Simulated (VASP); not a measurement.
# NbB2 (P6/mmm) in VASP: notebook, part 3 of 3

VASP 6.6.1. The steps go on from the part before.

## 6. Single point, r2SCAN

This run uses another cell than the first one, of 9.23 Å³/atom.

POSCAR

```
NbB2
1.0
    3.1021426598      0.0000000000      0.0000000000
   -1.5510713299      2.6865343495      0.0000000000
    0.0000000000      0.0000000000      3.3234441780
Nb B
1 2
Direct
    0.0000000000      0.0000000000      0.0000000000
    0.3333333333      0.6666666667      0.5000000000
    0.6666666667      0.3333333333      0.5000000000
```

INCAR.step1

```
SYSTEM = NbB2
PREC = Accurate ; ENCUT = 520
ISMEAR = 0 ; SIGMA = 0.1
LREAL = .FALSE. ; LASPH = .TRUE.
NELM = 100 ; NBANDS = 16
GGA = PE ; ALGO = Normal
EDIFF = 1E-4 ; LWAVE = .TRUE.
LCHARG = .FALSE.
```

INCAR.step2

```
SYSTEM = NbB2
PREC = Accurate ; ENCUT = 520
EDIFF = 1E-6 ; ISMEAR = 0
SIGMA = 0.1 ; LREAL = .FALSE.
LASPH = .TRUE. ; NELM = 100
ALGO = Normal ; ISIF = 2
LWAVE = .FALSE. ; LCHARG = .FALSE.
METAGGA = R2SCAN ; LMIXTAU = .TRUE.
NBANDS = 16 ; ISTART = 1
```

KPOINTS

```
Automatic mesh
0
G
  18 18 14
  0 0 0
```

Potentials or basis: VASP PAW PBE potentials, release 64 (Nb_sv, B).

Started as:

```console
cat potpaw_PBE.64/Nb_sv/POTCAR potpaw_PBE.64/B/POTCAR > POTCAR
cp INCAR.step1 INCAR
mpirun -np 1 vasp_std > vasp.out
cp INCAR.step2 INCAR
mpirun -np 1 vasp_std > vasp.out
```

OUTCAR:

```text
SYSTEM = NbB2
   PREC = Accurate
   ENCUT = 520
   EDIFF = 1E-6
   ISMEAR = 0
   LREAL = .FALSE.
   LASPH = .TRUE.
   NELM = 100
   ISIF = 2
   METAGGA = R2SCAN
   ISTART = 1

 ion  position               nearest neighbor table
   1  0.000  0.000  0.000-   2 2.44   3 2.44   2 2.44   3 2.44   2 2.44   2 2.44   3 2.44   3 2.44
                             3 2.44   3 2.44   2 2.44   2 2.44
   2  0.333  0.667  0.500-   3 1.79   3 1.79   3 1.79   1 2.44   1 2.44   1 2.44   1 2.44   1 2.44
                             1 2.44
[... 658 lines left out ...]
  Direction    XX          YY          ZZ          XY          YZ          ZX
  --------------------------------------------------------------------------------------
  -------------------------------------------------------------------------------------
  Total       -0.0167458     -0.0167458     -0.0536143      0.0000000     -0.0000000     -0.0000000
  in kB       -0.9686668     -0.9686668     -3.1013323      0.0000000     -0.0000000     -0.0000000
  external PRESSURE =      -1.6795553 kB  Pullay stress =       0.0000000 kB

 VOLUME and BASIS-vectors are now :
 -----------------------------------------------------------------------------
  energy-cutoff  :      520.00
  volume of cell :       27.70
      direct lattice vectors                 reciprocal lattice vectors
     3.102142660  0.000000000  0.000000000     0.322357838  0.186113384  0.000000000
    -1.551071330  2.686534350  0.000000000     0.000000000  0.372226769  0.000000000
     0.000000000  0.000000000  3.323444178     0.000000000  0.000000000  0.300892672

 POSITION                                       TOTAL-FORCE (eV/Angst)
 -----------------------------------------------------------------------------------
      0.00000      0.00000      0.00000        -0.000000      0.000000      0.000000
     -0.00000      1.79102      1.66172         0.000000      0.000000      0.000000
      1.55107      0.89551      1.66172        -0.000000      0.000000     -0.000000
 -----------------------------------------------------------------------------------
    total drift:                               -0.000000      0.000000      0.000000

  FREE ENERGIE OF THE ION-ELECTRON SYSTEM (eV)
  ---------------------------------------------------
  free  energy   TOTEN  =       -41.7960261710 eV

  energy  without entropy=      -41.7898400120  energy(sigma->0) =      -41.79293309
```

Wall time 11 min (1 thread of AMD EPYC 7R13 (Zen 3), shared host); peak memory 0.22 GiB.

Results:

```
Free energy            : -41.7960 eV
Pressure               : -0.2 GPa
Band gap on the k mesh : zero (an odd number of electrons rules out a gap without spin polarisation)
```

Stress tensor (GPa, compression positive):
```
-0.10  0.00  0.00
 0.00 -0.10  0.00
 0.00  0.00 -0.31
```

Levels at points of the mesh, in eV from the Fermi level:
```
           k point  band 5  band 6  band 7  band 8  band 9  band 10  band 11  band 12  band 13  band 14
(0.00, 0.00, 0.00)  -15.28   -4.55   -4.55   -4.46   -3.46     1.29     1.29     3.28     3.28     4.40
(0.50, 0.00, 0.00)  -11.20  -10.61   -5.54   -4.66   -4.54     0.30     1.76     2.66     3.30     6.17
(0.00, 0.00, 0.50)  -12.91   -9.13   -2.09   -2.09   -1.87    -1.87    -1.23    -1.23     0.68     4.49
(0.50, 0.00, 0.50)  -12.15   -8.80   -6.61   -6.14   -3.75     2.23     3.03     3.60     5.19     5.23
```

Caveat: the PAW data sets were made with another functional, which shifts forces and pressure a little; an odd number of electrons without spin polarisation forces a metal; a magnetic or distorted state may lie lower.

## 7. Single point, r2SCAN (9.51 Å³/atom)

This run uses another cell than the first one, of 9.51 Å³/atom.

POSCAR

```
NbB2
1.0
    3.1294037557      0.0000000000      0.0000000000
   -1.5647018779      2.7101431511      0.0000000000
    0.0000000000      0.0000000000      3.3637673164
Nb B
1 2
Direct
    0.0000000000      0.0000000000      0.0000000000
    0.3333333333      0.6666666667      0.5000000000
    0.6666666667      0.3333333333      0.5000000000
```

INCAR.step1

```
SYSTEM = NbB2
PREC = Accurate
ENCUT = 520
ISMEAR = 0
SIGMA = 0.1
LREAL = .FALSE.
LASPH = .TRUE.
NELM = 60
NBANDS = 16
GGA = PE
ALGO = Normal
EDIFF = 1E-4
LWAVE = .TRUE.
LCHARG = .FALSE.
```

INCAR.step2

```
SYSTEM = NbB2
PREC = Accurate
ENCUT = 520
EDIFF = 1E-7
ISMEAR = 0
SIGMA = 0.1
LREAL = .FALSE.
LASPH = .TRUE.
NELM = 60
ALGO = Normal
ISIF = 2
LWAVE = .FALSE.
LCHARG = .FALSE.
METAGGA = R2SCAN
LMIXTAU = .TRUE.
NBANDS = 16
ISTART = 1
```

KPOINTS

```
regular mesh
0
G
  18 18 14
  0 0 0
```

Started as:

```console
cat potpaw_PBE.64/Nb_sv/POTCAR potpaw_PBE.64/B/POTCAR > POTCAR
cp INCAR.step1 INCAR
mpirun -np 1 vasp_std > vasp.out
cp INCAR.step2 INCAR
mpirun -np 1 vasp_std > vasp.out
```

Wall time 8.4 min (1 thread of AMD EPYC 7R13 (Zen 3), shared host); peak memory 0.22 GiB.

Results (log left out):

```
Free energy            : -41.7738 eV
Pressure               : -8.4 GPa
Band gap on the k mesh : zero (an odd number of electrons rules out a gap without spin polarisation)
```

Stress tensor (GPa, compression positive):
```
-8.33  0.00  0.00
 0.00 -8.33  0.00
 0.00  0.00 -8.44
```

Levels at points of the mesh, in eV from the Fermi level:
| k point | band 6 | band 7 | band 8 | band 9 | band 10 | band 11 | band 12 | band 13 |
| --- | --- | --- | --- | --- | --- | --- | --- | --- |
| (0.00, 0.00, 0.00) | -4.39 | -4.39 | -4.32 | -3.45 | 1.23 | 1.23 | 3.14 | 3.14 |
| (0.50, 0.00, 0.00) | -10.53 | -5.40 | -4.50 | -4.44 | 0.28 | 1.73 | 2.57 | 3.17 |
| (0.00, 0.00, 0.50) | -8.97 | -2.01 | -2.01 | -1.77 | -1.77 | -1.18 | -1.18 | 0.59 |
| (0.50, 0.00, 0.50) | -8.72 | -6.42 | -5.96 | -3.74 | 2.09 | 2.91 | 3.50 | 4.91 |

Caveat: the cell stands under tension; the PAW data sets were made with another functional, which shifts forces and pressure a little; an odd number of electrons without spin polarisation forces a metal; a magnetic or distorted state may lie lower.

## 8. Summary

```csv
cell,gap on the mesh (eV),pressure (GPa)
"a = 2.984, b = 2.984, c = 3.161 Å, angles 90.0, 90.0, 120.0°, 3 atoms",none,48.5
"a = 3.015, b = 3.015, c = 3.202 Å, angles 90.0, 90.0, 120.0°, 3 atoms",none,33.4
"a = 3.045, b = 3.045, c = 3.242 Å, angles 90.0, 90.0, 120.0°, 3 atoms",none,20.5
"a = 3.074, b = 3.074, c = 3.284 Å, angles 90.0, 90.0, 120.0°, 3 atoms",none,9.4
"a = 3.102, b = 3.102, c = 3.323 Å, angles 90.0, 90.0, 120.0°, 3 atoms",none,-0.2
"a = 3.129, b = 3.129, c = 3.364 Å, angles 90.0, 90.0, 120.0°, 3 atoms",none,-8.4
```

Alike in all rows: task single point; level r2SCAN; potentials or basis VASP PAW PBE potentials, release 64 (Nb_sv, B); no spin polarisation; k mesh 18 × 18 × 14; cutoff (eV) 520; smearing gaussian 0.1 eV.

Caveats: the PAW data sets were made with another functional, which shifts forces and pressure a little; an odd number of electrons without spin polarisation forces a metal; a magnetic or distorted state may lie lower; the cell stands under pressure (at least some runs); the cell stands under tension (at least some runs).

Total energies depend on the potentials used, so only differences within one code and one set of settings carry meaning.
